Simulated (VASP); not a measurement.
**Cu2O (Pn-3m): band edges, masses and strain**

Aim: the gap of Cu2O, the masses at its band edges and their response to strain. The start is a cell from a database of measured crystal structures.

Method: PBEsol; plane waves and PAW (Cu, O), in the first sound run; inputs show where later runs differ, in VASP 6.6.1.

The experiments to compare with:

“Importance of surface oxygen vacancies for ultrafast hot carrier relaxation and transport in Cu2O” (2021, arxiv:2103.03167) quotes from earlier work for Cu2O, cuprite (literature value for bulk): band gap (direct band gap, experimental column) 2.17 eV.

The database entry behind the starting cell differs from later determinations by our own check (0.1 to 0.3 % short, probably kX units), so it need not match the best structure at ambient conditions.

## 1. Starting point

The structure is cubic, space group Pn-3m (No. 224). Conventional cell: a = 4.260 Å, b = 4.260 Å, c = 4.260 Å, α = 90.00°, β = 90.00°, γ = 90.00°. Nearest to Cu lie 2 O at 1.84 Å. Nearest to O lie 4 Cu at 1.84 Å. Farther neighbours and most contacts between anions are not listed.

Coordinates:

```
Cu O
1.0
     4.26000    0.00000    0.00000
     0.00000    4.26000    0.00000
     0.00000    0.00000    4.26000
Cu O
4 2
Direct
  0.25000 0.25000 0.25000
  0.25000 0.75000 0.75000
  0.75000 0.75000 0.25000
  0.75000 0.25000 0.75000
  0.00000 0.00000 0.00000
  0.50000 0.50000 0.50000
```

## 2. Relaxation of the atoms

The cell is kept as given; the atoms are relaxed first, so that no residual force shifts the band edges.

INCAR reads:

```
SYSTEM = Cu2O
PREC = Accurate
ENCUT = 520
EDIFF = 1E-06
NELM = 100
ISMEAR = 0
SIGMA = 0.02
LREAL = .FALSE.
ALGO = Normal
GGA = PS
NBANDS = 34
LORBIT = 11
LWAVE = .FALSE.
LCHARG = .FALSE.
KPAR = 4
IBRION = 2
NSW = 40
ISIF = 2
EDIFFG = -0.005
```

POSCAR reads:

```
Cu2O
1.0
    4.2600000000      0.0000000000      0.0000000000
    0.0000000000      4.2600000000      0.0000000000
    0.0000000000      0.0000000000      4.2600000000
Cu O
4 2
Direct
    0.2500000000      0.2500000000      0.2500000000
    0.2500000000      0.7500000000      0.7500000000
    0.7500000000      0.7500000000      0.2500000000
    0.7500000000      0.2500000000      0.7500000000
    0.0000000000      0.0000000000      0.0000000000
    0.5000000000      0.5000000000      0.5000000000
```

KPOINTS reads:

```
Automatic mesh
0
Gamma
6 6 6
0 0 0
```

PAW data sets: Cu and O (PBE family, release 64).

Launch:

```bash
> mpirun -np 4 vasp_std
```

Log:

```text
[banner, memory and clock lines left out]
running    4 mpi-ranks, on    1 nodes
 distrk:  each k-point on    1 cores,    4 groups
 distr:  one band on    1 cores,    1 groups

 POSCAR found type information on POSCAR CuO
 POSCAR found :  2 types and       6 ions
|                                                                             |
|               ----> ADVICE to this user running VASP <----                  |
|                                                                             |
|     You enforced a specific xc type in the INCAR file but a different       |
|     [... a line on the potential file left out ...]
|     I HOPE YOU KNOW WHAT YOU ARE DOING!                                     |
|                                                                             |

 LDA part: xc-table for (Slater+PW92), standard interpolation
 POSCAR, INCAR and KPOINTS ok, starting setup
 FFT: planning ... GRIDC
 FFT: planning ... GRID_SOFT
 FFT: planning ... GRID
 WAVECAR not read
 entering main loop
       N       E                     dE             d eps       ncg     rms          rms(c)
DAV:   1     0.536206336680E+03    0.53621E+03   -0.25558E+04  1360   0.259E+03
DAV:   2     0.596410079497E+02   -0.47657E+03   -0.46162E+03  1370   0.479E+02
DAV:   3    -0.298263388762E+02   -0.89467E+02   -0.86142E+02  1876   0.229E+02
DAV:   4    -0.361622653014E+02   -0.63359E+01   -0.62287E+01  2084   0.682E+01
DAV:   5    -0.362329743073E+02   -0.70709E-01   -0.70619E-01  1922   0.894E+00    0.193E+01
DAV:   6    -0.338618191684E+02    0.23712E+01   -0.70183E+01  1754   0.158E+02    0.135E+01
DAV:   7    -0.298652118034E+02    0.39966E+01   -0.16624E+01  1772   0.101E+02    0.329E+00
DAV:   8    -0.299729722425E+02   -0.10776E+00   -0.22075E+00  1856   0.980E+00    0.157E+00
DAV:   9    -0.299456981176E+02    0.27274E-01   -0.14293E-01  1896   0.502E+00    0.901E-01
DAV:  10    -0.299328817325E+02    0.12816E-01   -0.71767E-02  1880   0.498E+00    0.277E-01
DAV:  11    -0.299315575161E+02    0.13242E-02   -0.71164E-03  2098   0.109E+00    0.487E-02
DAV:  12    -0.299315580820E+02   -0.56588E-06   -0.71194E-04  1718   0.269E-01    0.319E-02
DAV:  13    -0.299315546036E+02    0.34784E-05   -0.21459E-04  1808   0.232E-01    0.152E-02
DAV:  14    -0.299315510551E+02    0.35485E-05   -0.22487E-05  1840   0.104E-01    0.424E-03
DAV:  15    -0.299315508029E+02    0.25225E-06   -0.81546E-07   788   0.167E-02
   1 F= -.29931551E+02 E0= -.29931551E+02  d E =-.299316E+02
 curvature:   0.00 expect dE= 0.000E+00 dE for cont linesearch  0.000E+00
 trial: gam= 0.00000 g(F)=  0.839E-56 g(S)=  0.000E+00 ort = 0.000E+00 (trialstep = 0.100E+01)
 search vector abs. value=  0.100E-09
 reached required accuracy - stopping structural energy minimisation
```

Run time: 8.8 s. Hardware: 4 MPI ranks of AMD EPYC 9R45, shared host; peak memory 0.68 GiB; 33 s of CPU time.

Lines that name or quote the potential files are left out of all logs, and their timing lines are given in words.

From OUTCAR (step 2):

```text
ion  position               nearest neighbor table
   1  0.250  0.250  0.250-   5 1.84   6 1.84
   2  0.250  0.750  0.750-   5 1.84   6 1.84
   3  0.750  0.750  0.250-   5 1.84   6 1.84
   4  0.750  0.250  0.750-   5 1.84   6 1.84
   5  0.000  0.000  0.000-   1 1.84   2 1.84   3 1.84   4 1.84
   6  0.500  0.500  0.500-   1 1.84   2 1.84   3 1.84   4 1.84

  LATTYP: Found a simple cubic cell.
 ALAT       =     4.2600000000

 Subroutine GETGRP returns: Found 48 space group operations
 (whereof 24 operations were pure point group operations)

The static configuration has the point symmetry T_d .
 The point group associated with its full space group is O_h .

 Found     20 irreducible k-points:

   k-points           NKPTS =     20   k-points in BZ     NKDIM =     20   number of bands    NBANDS=     34

   dimension x,y,z NGX =    32 NGY =   32 NGZ =   32
   dimension x,y,z NGXF=    64 NGYF=   64 NGZF=   64

   ENCUT  =  520.0 eV  38.22 Ry    6.18 a.u.   7.92  7.92  7.92*2*pi/ulx,y,z

   NELECT =      56.0000    total number of electrons

 k-points in reciprocal lattice and weights: Automatic mesh
   0.00000000  0.00000000  0.00000000       0.005
   0.16666667  0.00000000  0.00000000       0.028
   0.33333333  0.00000000  0.00000000       0.028
   0.50000000  0.00000000  0.00000000       0.014
   0.16666667  0.16666667  0.00000000       0.056
   0.33333333  0.16666667  0.00000000       0.111
   0.50000000  0.16666667  0.00000000       0.056
   0.33333333  0.33333333  0.00000000       0.056
   0.50000000  0.33333333  0.00000000       0.056
[...]
0.50000000  0.50000000  0.33333333       0.028
   0.50000000  0.50000000  0.50000000       0.005

 average (electrostatic) potential at core
       1 -65.9193       2 -65.9193       3 -65.9193       4 -65.9193       5 -72.0215
       6 -72.0215

 E-fermi :   4.6918

 k-point     1 :       0.0000    0.0000    0.0000
  band No.  band energies     occupation
    ...
     24       3.0396      2.00000
     25       3.0396      2.00000
     26       4.6097      2.00000
     27       4.6097      2.00000
     28       4.6097      2.00000
     29       5.1008      0.00000
     30       5.7863      0.00000
     31       5.7863      0.00000
     32      12.5048      0.00000
     33      12.5048      0.00000
    ...

 k-point     2 :       0.1667    0.0000    0.0000
  band No.  band energies     occupation
    ...
     24       3.0188      2.00000
     25       3.0188      2.00000
     26       3.7377      2.00000
     27       4.5407      2.00000
     28       4.5407      2.00000
     29       5.3440      0.00000
     30       6.2257      0.00000
     31       6.7157      0.00000
     32      12.0273      0.00000
     33      12.3734      0.00000
    ...

 k-point     3 :       0.3333    0.0000    0.0000
  band No.  band energies     occupation
    ...
     24       2.9425      2.00000
     25       3.2091      2.00000
     26       3.2091      2.00000
     27       4.3547      2.00000
     28       4.3547      2.00000
     29       6.0042      0.00000
     30       7.3083      0.00000
     31       7.3266      0.00000
     32      10.5738      0.00000
     33      12.1144      0.00000
    ...

  Total       -1.1697480     -1.1697480     -1.1697480     -0.0000000     -0.0000000      0.0000000
  in kB      -24.2423156    -24.2423156    -24.2423156     -0.0000000     -0.0000000      0.0000000
  external PRESSURE =     -24.2423156 kB  Pullay stress =       0.0000000 kB

  energy-cutoff  :      520.00
  volume of cell :       77.31
      direct lattice vectors                 reciprocal lattice vectors
     4.260000000  0.000000000  0.000000000     0.234741784  0.000000000  0.000000000
     0.000000000  4.260000000  0.000000000     0.000000000  0.234741784  0.000000000
     0.000000000  0.000000000  4.260000000     0.000000000  0.000000000  0.234741784

 POSITION                                       TOTAL-FORCE (eV/Angst)
 -----------------------------------------------------------------------------------
      1.06500      1.06500      1.06500         0.000000      0.000000      0.000000
      1.06500      3.19500      3.19500        -0.000000      0.000000     -0.000000
      3.19500      3.19500      1.06500         0.000000     -0.000000      0.000000
      3.19500      1.06500      3.19500        -0.000000      0.000000     -0.000000
      0.00000      0.00000      0.00000        -0.000000     -0.000000     -0.000000
      2.13000      2.13000      2.13000        -0.000000     -0.000000     -0.000000
 -----------------------------------------------------------------------------------
    total drift:                               -0.000000      0.000000      0.000000

  FREE ENERGIE OF THE ION-ELECTRON SYSTEM (eV)
  ---------------------------------------------------
  free  energy   TOTEN  =       -29.9315508029 eV

  energy  without entropy=      -29.9315508028  energy(sigma->0) =      -29.93155080

 reached required accuracy - stopping structural energy minimisation

 total charge
# of ion       s       p       d       tot
------------------------------------------
    1        0.428   0.331   9.222   9.980
    2        0.428   0.331   9.222   9.980
    3        0.428   0.331   9.222   9.980
    4        0.428   0.331   9.222   9.980
    5        1.538   3.465   0.000   5.004
    6        1.538   3.465   0.000   5.004
--------------------------------------------------
tot          4.788   8.253  36.887  49.928

[... 3 further parts left out ...]
```

CONTCAR:

```
Cu2O
   1.00000000000000
     4.2599999999999998    0.0000000000000000    0.0000000000000000
     0.0000000000000000    4.2599999999999998    0.0000000000000000
     0.0000000000000000    0.0000000000000000    4.2599999999999998
  Cu              O
     4     2
Direct
     0.2500000000000000    0.2500000000000000    0.2500000000000000
     0.2500000000000000    0.7500000000000000    0.7500000000000000
     0.7500000000000000    0.7500000000000000    0.2500000000000000
     0.7500000000000000    0.2500000000000000    0.7500000000000000
     0.0000000000000000    0.0000000000000000    0.0000000000000000
     0.5000000000000000    0.5000000000000000    0.5000000000000000
```

The gap is read on the k-mesh alone, so it is an upper bound where the band edges lie off the mesh. The PAW data sets were made with PBE, which is usual practice but a small mismatch for other functionals. The run keeps the 48 symmetry operations of its start, so it cannot find a distortion of lower symmetry.

The forces vanish from the start, and no atom moves.

Numbers from this step:

- SCF cycles: 15
- electrons: 56
- bands: 34
- irreducible k-points: 20
- symmetry operations: 48
- free energy (TOTEN): -29.93 eV
- Fermi energy: 4.692 eV
- pressure: -2.424 GPa
- metallic: no
- valence top at k: 0, 0, 0
- conduction bottom at k: 0, 0, 0
- least direct gap at k: 0, 0, 0
- gap on the k-mesh: 0.4911 eV
- least direct gap on the k-mesh: 0.4911 eV

## 3. Bands on a dense mesh

A dense even mesh and a path are solved together, since either alone can miss a band edge.

INCAR: that of step 2 with these lines changed.

```diff
@@ -10,3 +10,3 @@
 GGA = PS
-NBANDS = 34
+NBANDS = 44
 LORBIT = 11
@@ -15,5 +15,2 @@
 KPAR = 4
-IBRION = 2
-NSW = 40
 ISIF = 2
-EDIFFG = -0.005
```

POSCAR is that of step 2.

KPOINTS reads:

```
Automatic mesh
0
Gamma
10 10 10
0 0 0
```

KPOINTS_OPT reads:

```
Line mode
24
Line-mode
Reciprocal
  0.00000000   0.00000000   0.00000000 GAMMA
  0.00000000   0.50000000   0.00000000 X

  0.00000000   0.50000000   0.00000000 X
  0.50000000   0.50000000   0.00000000 M

  0.50000000   0.50000000   0.00000000 M
  0.00000000   0.00000000   0.00000000 GAMMA

  0.00000000   0.00000000   0.00000000 GAMMA
  0.50000000   0.50000000   0.50000000 R

  0.50000000   0.50000000   0.50000000 R
  0.00000000   0.50000000   0.00000000 X

  0.50000000   0.50000000   0.00000000 M
  0.50000000   0.50000000   0.50000000 R
```

Launch:

```bash
> mpirun -np 4 vasp_std
```

Log:

```text
[banner, memory and clock lines left out]
running    4 mpi-ranks, on    1 nodes
 distrk:  each k-point on    1 cores,    4 groups
 distr:  one band on    1 cores,    1 groups

 POSCAR found type information on POSCAR CuO
 POSCAR found :  2 types and       6 ions
 [... a notice as in an earlier step ...]

 LDA part: xc-table for (Slater+PW92), standard interpolation
 POSCAR, INCAR and KPOINTS ok, starting setup
 FFT: planning ... GRIDC
 FFT: planning ... GRID_SOFT
 FFT: planning ... GRID
 WAVECAR not read
 entering main loop
       N       E                     dE             d eps       ncg     rms          rms(c)
DAV:   1     0.556306933009E+03    0.55631E+03   -0.23520E+04  4976   0.200E+03
DAV:   2     0.643773564347E+02   -0.49193E+03   -0.45205E+03  4928   0.412E+02
DAV:   3    -0.303065998514E+02   -0.94684E+02   -0.87805E+02  5236   0.190E+02
DAV:   4    -0.361548901692E+02   -0.58483E+01   -0.57634E+01  6812   0.570E+01
DAV:   5    -0.362375227197E+02   -0.82633E-01   -0.82565E-01  6336   0.713E+00    0.193E+01
DAV:   6    -0.339456073087E+02    0.22919E+01   -0.43887E+01  6384   0.122E+02    0.135E+01
DAV:   7    -0.299486058926E+02    0.39970E+01   -0.12787E+01  6664   0.796E+01    0.281E+00
DAV:   8    -0.299660158256E+02   -0.17410E-01   -0.96341E-01  6888   0.605E+00    0.152E+00
DAV:   9    -0.299377755661E+02    0.28240E-01   -0.55671E-02  6196   0.269E+00    0.539E-01
DAV:  10    -0.299332949840E+02    0.44806E-02   -0.18371E-02  6856   0.198E+00    0.167E-01
DAV:  11    -0.299330891433E+02    0.20584E-03   -0.17993E-03  7308   0.480E-01    0.619E-02
DAV:  12    -0.299330268588E+02    0.62285E-04   -0.25117E-04  6776   0.167E-01    0.150E-02
DAV:  13    -0.299330277008E+02   -0.84200E-06   -0.49427E-05  6968   0.860E-02    0.625E-03
DAV:  14    -0.299330274482E+02    0.25254E-06   -0.43638E-06  5112   0.311E-02
   1 F= -.29933027E+02 E0= -.29933027E+02  d E =-.382831E-27
 Start KPOINTS_OPT (optional k-point list driver)
k-point batch [1-56\144]
       N       E                     dE             ncg
DAV:   1     0.332465265765E+05   -0.30556E+05     5060
DAV:   2     0.678921970981E+04   -0.26457E+05     4936
DAV:   3     0.164598159303E+04   -0.51432E+04     5248
DAV:   4     0.133368401623E+04   -0.31230E+03     6388
DAV:   5     0.132937493654E+04   -0.43091E+01     5964
DAV:   6     0.132928148219E+04   -0.93454E-01     6236
DAV:   7     0.132927804949E+04   -0.34327E-02     6096
DAV:   8     0.132927787788E+04   -0.17161E-03     5552
DAV:   9     0.132927786870E+04   -0.91744E-05     4464
DAV:  10     0.132927786760E+04   -0.11001E-05     3348
DAV:  11     0.132927786722E+04   -0.38474E-06     3152
[...]
k-point batch [113-144\144]
       N       E                     dE             ncg
DAV:   1     0.639456904275E+05   -0.37571E+05     2896
DAV:   2     0.488772017618E+05   -0.15068E+05     2816
DAV:   3     0.459853898180E+05   -0.28918E+04     2988
DAV:   4     0.458210738974E+05   -0.16432E+03     3632
DAV:   5     0.458184682227E+05   -0.26057E+01     3400
DAV:   6     0.458184050536E+05   -0.63169E-01     3472
DAV:   7     0.458184025235E+05   -0.25302E-02     3396
DAV:   8     0.458184023900E+05   -0.13350E-03     3192
DAV:   9     0.458184023827E+05   -0.72768E-05     2596
DAV:  10     0.458184023820E+05   -0.70335E-06     1928
```

Wall time 62 s (4 MPI ranks); peak memory 1.4 GiB.

OUTCAR, selected parts (step 3):

```text
 Found     56 irreducible k-points:

   k-points           NKPTS =     56   k-points in BZ     NKDIM =     56   number of bands    NBANDS=     44

   NELECT =      56.0000    total number of electrons

 E-fermi :   4.7535

 k-point     1 :       0.0000    0.0000    0.0000
  band No.  band energies     occupation
    ...
     24       3.0384      2.00000
     25       3.0384      2.00000
     26       4.6081      2.00000
     27       4.6081      2.00000
     28       4.6081      2.00000
     29       5.0991      0.00000
     30       5.7864      0.00000
     31       5.7864      0.00000
     32      12.5040      0.00000
     33      12.5040      0.00000
    ...

 k-point     2 :       0.1000    0.0000    0.0000
  band No.  band energies     occupation
    ...
     24       3.0289      2.00000
     25       3.0289      2.00000
     26       4.1764      2.00000
     27       4.5830      2.00000
     28       4.5830      2.00000
     29       5.1878      0.00000
     30       5.9522      0.00000
     31       6.2487      0.00000
     32      12.2653      0.00000
     33      12.4537      0.00000
    ...

  Total       -1.1245196     -1.1245196     -1.1245196      0.0000000      0.0000000      0.0000000
  in kB      -23.3049850    -23.3049850    -23.3049850      0.0000000      0.0000000      0.0000000
  external PRESSURE =     -23.3049850 kB  Pullay stress =       0.0000000 kB

 POSITION                                       TOTAL-FORCE (eV/Angst)
 -----------------------------------------------------------------------------------
      1.06500      1.06500      1.06500        -0.000000      0.000000     -0.000000
      1.06500      3.19500      3.19500         0.000000      0.000000     -0.000000
      3.19500      3.19500      1.06500         0.000000     -0.000000      0.000000
      3.19500      1.06500      3.19500        -0.000000     -0.000000     -0.000000
      0.00000      0.00000      0.00000         0.000000     -0.000000      0.000000
      2.13000      2.13000      2.13000         0.000000     -0.000000      0.000000
 -----------------------------------------------------------------------------------
    total drift:                               -0.000000      0.000000      0.000000

  FREE ENERGIE OF THE ION-ELECTRON SYSTEM (eV)
  ---------------------------------------------------
  free  energy   TOTEN  =       -29.9330274482 eV

  energy  without entropy=      -29.9330274482  energy(sigma->0) =      -29.93302745

 total charge
# of ion       s       p       d       tot
------------------------------------------
    1        0.428   0.331   9.222   9.980
    2        0.428   0.331   9.222   9.980
    3        0.428   0.331   9.222   9.980
    4        0.428   0.331   9.222   9.980
    5        1.538   3.465   0.000   5.004
    6        1.538   3.465   0.000   5.004
--------------------------------------------------
tot          4.787   8.254  36.886  49.927

[... 7 parts as in an earlier step ...]

[... 6 further parts left out ...]
```

This step gave:

```
SCF cycles                        : 14
bands                             : 44
irreducible k-points              : 56
Fermi energy                      : 4.753 eV
pressure                          : -2.330 GPa
least gap on mesh and path        : 0.4907 eV
least direct gap on mesh and path : 0.4910 eV
```

Electronic bands along the path, in eV, zero at the valence-band top; v1 is the highest filled band, c1 the lowest empty one:

```
          point     v4     v3     v2     v1    c1    c2    c3    c4
              Γ  -1.57   0.00   0.00   0.00  0.49  1.18  1.18  7.90
0.48 of the way  -1.56  -1.31  -0.14  -0.14  0.98  2.03  2.52  7.07
              X  -1.19  -1.19  -0.40  -0.40  2.23  2.23  4.18  4.18
0.52 of the way  -1.24  -1.24  -0.55  -0.55  2.18  2.18  3.86  3.86
              M  -1.20  -1.20  -0.66  -0.66  1.86  1.86  3.82  3.82
0.52 of the way  -1.51  -1.22  -0.56  -0.26  1.37  2.48  3.06  5.51
              Γ  -1.57   0.00   0.00   0.00  0.49  1.18  1.18  7.90
0.52 of the way  -1.46  -0.86  -0.86  -0.52  1.91  3.14  3.14  4.45
              R  -1.02  -0.57  -0.57  -0.57  2.40  2.40  2.40  4.85
0.52 of the way  -1.30  -1.10  -0.69  -0.57  2.28  2.82  3.09  4.43
              X  -1.19  -1.19  -0.40  -0.40  2.23  2.23  4.18  4.18
      jump to M  -1.20  -1.20  -0.66  -0.66  1.86  1.86  3.82  3.82
0.48 of the way  -0.97  -0.97  -0.87  -0.60  1.70  3.31  3.31  3.36
              R  -1.02  -0.57  -0.57  -0.57  2.40  2.40  2.40  4.85
```

Of the projections kept (Cu, O), the largest for each band there; the rest of the weight can lie on other orbitals:

```
point       v4       v3       v2       v1       c1       c2       c3       c4
    Γ  Cu 1.00  Cu 0.86  Cu 0.86  Cu 0.86  Cu 0.87  Cu 1.00  Cu 1.00  Cu 0.63
    X  Cu 0.84  Cu 0.84  Cu 0.87  Cu 0.87  Cu 0.64  Cu 0.64  Cu 1.00  Cu 1.00
    M  Cu 0.84  Cu 0.84  Cu 0.87  Cu 0.87  Cu 0.88  Cu 0.88  Cu 0.51  Cu 0.51
    Γ  Cu 1.00  Cu 0.86  Cu 0.86  Cu 0.86  Cu 0.87  Cu 1.00  Cu 1.00  Cu 0.63
    R  Cu 0.97  Cu 0.92  Cu 0.92  Cu 0.92  Cu 0.54  Cu 0.54  Cu 0.54  Cu 0.63
    X  Cu 0.84  Cu 0.84  Cu 0.87  Cu 0.87  Cu 0.64  Cu 0.64  Cu 1.00  Cu 1.00
```

At this level the gap is 0.49 eV. At -2.3 GPa the cell is away from the equilibrium volume of this level: left free, it would shrink.

[end of part 1 of 8]

[Lines on the potential files, build, host, timing and source positions are cut from VASP's logs without a mark.]

[Logs are printed without paths, hosts, clocks, repeated set-up lines and the standing remarks that a program may print on its own settings, such as how far it seeks lower states.]

[Hosts, paths, dates, database ids (printed as entryN), source tags and the programs' standing remarks are cut or masked in the printed files.]

[In band tables of VASP the shares of atoms and orbitals are scaled to a sum of 1 inside the atoms' spheres.]

[Gaps and slopes under strain along one axis are those of the sampled path and mesh points; where strain splits equal valleys, another of them can be the edge.]
